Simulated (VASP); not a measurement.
# Li3Nd (Fm-3m) in VASP: equation of state, part 2 of 2

VASP 6.6.1. Earlier steps stand in the parts before.

### Step 5. Equation of state, PBE, collinear spin, ferromagnetic start, 25.15 Å³/atom (volume scaled by 1.02)

Input file INCAR:

```
ALGO = Normal
EDIFF = 1E-7
ENCUT = 520
GGA = PE
ISIF = 2
ISMEAR = -1
ISPIN = 2
LASPH = True
LCHARG = False
LMAXMIX = 6
LORBIT = 11
LREAL = False
LWAVE = False
MAGMOM = 3 0 0 0
NBANDS = 24
NELM = 150
PREC = Accurate
SIGMA = 0.05
```

Input file KPOINTS:

```
k-points
0
Gamma
  6 6 6
```

Input file POSCAR:

```
Li3Nd
1.0
    0.0000000000      3.6912421912      3.6912421912
    3.6912421912      0.0000000000      3.6912421912
    3.6912421912      3.6912421912      0.0000000000
Nd Li
1 3
Direct
    0.0000000000      0.0000000000      0.0000000000
    0.5000000000      0.5000000000      0.5000000000
    0.7500000000      0.7500000000      0.7500000000
    0.2500000000      0.2500000000      0.2500000000
```

Command:

```console
$ cat potpaw_PBE.64/Nd/POTCAR potpaw_PBE.64/Li_sv/POTCAR > POTCAR
$ mpirun -np 1 vasp_std > vasp.out
```

It took 3.9 min on 1 thread of Intel Xeon Platinum 8375C at 2.90GHz (Ice Lake), shared host; peak memory 0.31 GiB.

Results (log left out):

| Property | Result |
| --- | --- |
| Free energy | -11.4625 eV |
| Band gap on the k mesh | none (metal or under the smearing width) |
| Net moment | 4.43 μB per cell |
| Site moments | Nd +3.39; Li +0.01, +0.02 μB |
| Valence electrons inside the program's atomic spheres | Nd 11.20; Li 2.07, 2.09 |

Caveat: the cutoff is under 1.25 times the usual one of these potentials, so pressure, stress and relaxed cells hold a basis-set (Pulay) error; the magnetic or orbital state may not be the lowest; spin-orbit coupling is left out, which moves the levels of the heavy elements; without U or exact exchange the f levels are misplaced, which can close gaps and shift moments and volumes.

### Step 6. Equation of state, PBE, collinear spin, ferromagnetic start, 25.64 Å³/atom (volume scaled by 1.04)

Input file INCAR:

```
SYSTEM = Li3Nd
ALGO = Normal
EDIFF = 1E-7
ENCUT = 520
GGA = PE
ISIF = 2
ISMEAR = -1
ISPIN = 2
LASPH = .True.
LCHARG = .False.
LMAXMIX = 6
LORBIT = 11
LREAL = .False.
LWAVE = .False.
MAGMOM = 3 0 0 0
NBANDS = 24
NELM = 150
PREC = Accurate
SIGMA = 0.05
```

Input file KPOINTS:

```
k-points
0
Gamma
  6 6 6
  0 0 0
```

Input file POSCAR:

```
Li3Nd
1.0
    0.0000000000      3.7152119680      3.7152119680
    3.7152119680      0.0000000000      3.7152119680
    3.7152119680      3.7152119680      0.0000000000
Nd Li
1 3
Direct
    0.0000000000      0.0000000000      0.0000000000
    0.5000000000      0.5000000000      0.5000000000
    0.7500000000      0.7500000000      0.7500000000
    0.2500000000      0.2500000000      0.2500000000
```

Potentials or basis: VASP PAW PBE potentials, release 64 (Nd, Li_sv).

Command:

```console
$ cat potpaw_PBE.64/Nd/POTCAR potpaw_PBE.64/Li_sv/POTCAR > POTCAR
$ mpirun -np 1 vasp_std > vasp.out
```

It took 3.3 min on 1 thread of Intel Xeon Platinum 8375C at 2.90GHz (Ice Lake), shared host; peak memory 0.31 GiB.

Results (log left out):

* Free energy: -11.4732 eV
* Band gap on the k mesh: none (metal or under the smearing width)
* Net moment: 4.35 μB per cell
* Site moments: Nd +3.38; Li +0.00, +0.01 μB
* Valence electrons inside the program's atomic spheres: Nd 11.20; Li 2.07, 2.09

Caveat: the cutoff is under 1.25 times the usual one of these potentials, so pressure, stress and relaxed cells hold a basis-set (Pulay) error; the magnetic or orbital state may not be the lowest; spin-orbit coupling is left out, which moves the levels of the heavy elements; without U or exact exchange the f levels are misplaced, which can close gaps and shift moments and volumes.

### Step 7. Equation of state, PBE, collinear spin, ferromagnetic start, 26.13 Å³/atom (volume scaled by 1.06)

Input file INCAR:

```
SYSTEM = Li3Nd
PREC     = Accurate       ! precision mode
ENCUT    = 520            ! plane-wave cutoff, eV
EDIFF    = 1E-7           ! SCF threshold, eV
ISMEAR   = -1             ! smearing method
SIGMA    = 0.05           ! smearing width, eV
LREAL    = .False.        ! projectors in reciprocal space
LASPH    = .True.         ! aspherical terms in the spheres
NELM     = 100            ! most SCF steps
ALGO     = Normal         ! electronic algorithm
ISIF     = 2              ! what is computed and relaxed
LWAVE    = .False.        ! write WAVECAR
LCHARG   = .False.        ! write CHGCAR
ISPIN    = 2              ! spin polarisation
MAGMOM   = 3 0 0 0        ! initial moments
LORBIT   = 11             ! projections on sites
LMAXMIX  = 6              ! l up to which the mixer works
GGA      = PE             ! functional
NBANDS   = 24             ! bands
```

Input file KPOINTS:

```
Automatic mesh
0
Gamma
  6 6 6
  0 0 0
```

Input file POSCAR:

```
Li3Nd
1.0
    0.0000000000      3.7388763765      3.7388763765
    3.7388763765      0.0000000000      3.7388763765
    3.7388763765      3.7388763765      0.0000000000
Nd Li
1 3
Direct
    0.0000000000      0.0000000000      0.0000000000
    0.5000000000      0.5000000000      0.5000000000
    0.7500000000      0.7500000000      0.7500000000
    0.2500000000      0.2500000000      0.2500000000
```

Command:

```console
$ cat potpaw_PBE.64/Nd/POTCAR potpaw_PBE.64/Li_sv/POTCAR > POTCAR
$ mpirun -np 1 vasp_std > vasp.out
```

Run time: 3.5 min. Hardware: 1 thread of Intel Xeon Platinum 8375C at 2.90GHz (Ice Lake), shared host; peak memory 0.31 GiB.

Results (log left out):

```yaml
Free_energy: -11.4800 eV
Band_gap_on_the_k_mesh: none (metal or under the smearing width)
Net_moment: 4.30 μB per cell
Site_moments: Nd +3.38; Li +0.00, +0.01 μB
Valence_electrons_inside_the_program's_atomic_spheres: Nd 11.20; Li 2.07, 2.08
```

Caveat: the cutoff is under 1.25 times the usual one of these potentials, so pressure, stress and relaxed cells hold a basis-set (Pulay) error; the magnetic or orbital state may not be the lowest; spin-orbit coupling is left out, which moves the levels of the heavy elements; without U or exact exchange the f levels are misplaced, which can close gaps and shift moments and volumes.

### Step 8. Equation of state, PBE, collinear spin, ferromagnetic start

No new run: the results of the series are fitted here.

Results:

| Item | Value |
| --- | --- |
| Equilibrium volume | 26.95 Å³/atom (rough: see the caveat) |
| Bulk modulus | 13.8 GPa (rough) |

Energy against volume, from the lowest point:
```csv
volume (Å³/atom),energy (meV/atom)
23.175,24.67
23.668,18.01
24.161,12.51
24.654,8.04
25.147,4.38
25.640,1.70
26.133,0.00
```

Caveat: the cutoff is under 1.25 times the usual one of these potentials, so pressure, stress and relaxed cells hold a basis-set (Pulay) error; the fit is doubtful: noisy points or a state that changes with volume; the magnetic or orbital state may not be the lowest; the minimum lies near or beyond the end of the volumes run; spin-orbit coupling is left out, which moves the levels of the heavy elements; without U or exact exchange the f levels are misplaced, which can close gaps and shift moments and volumes.
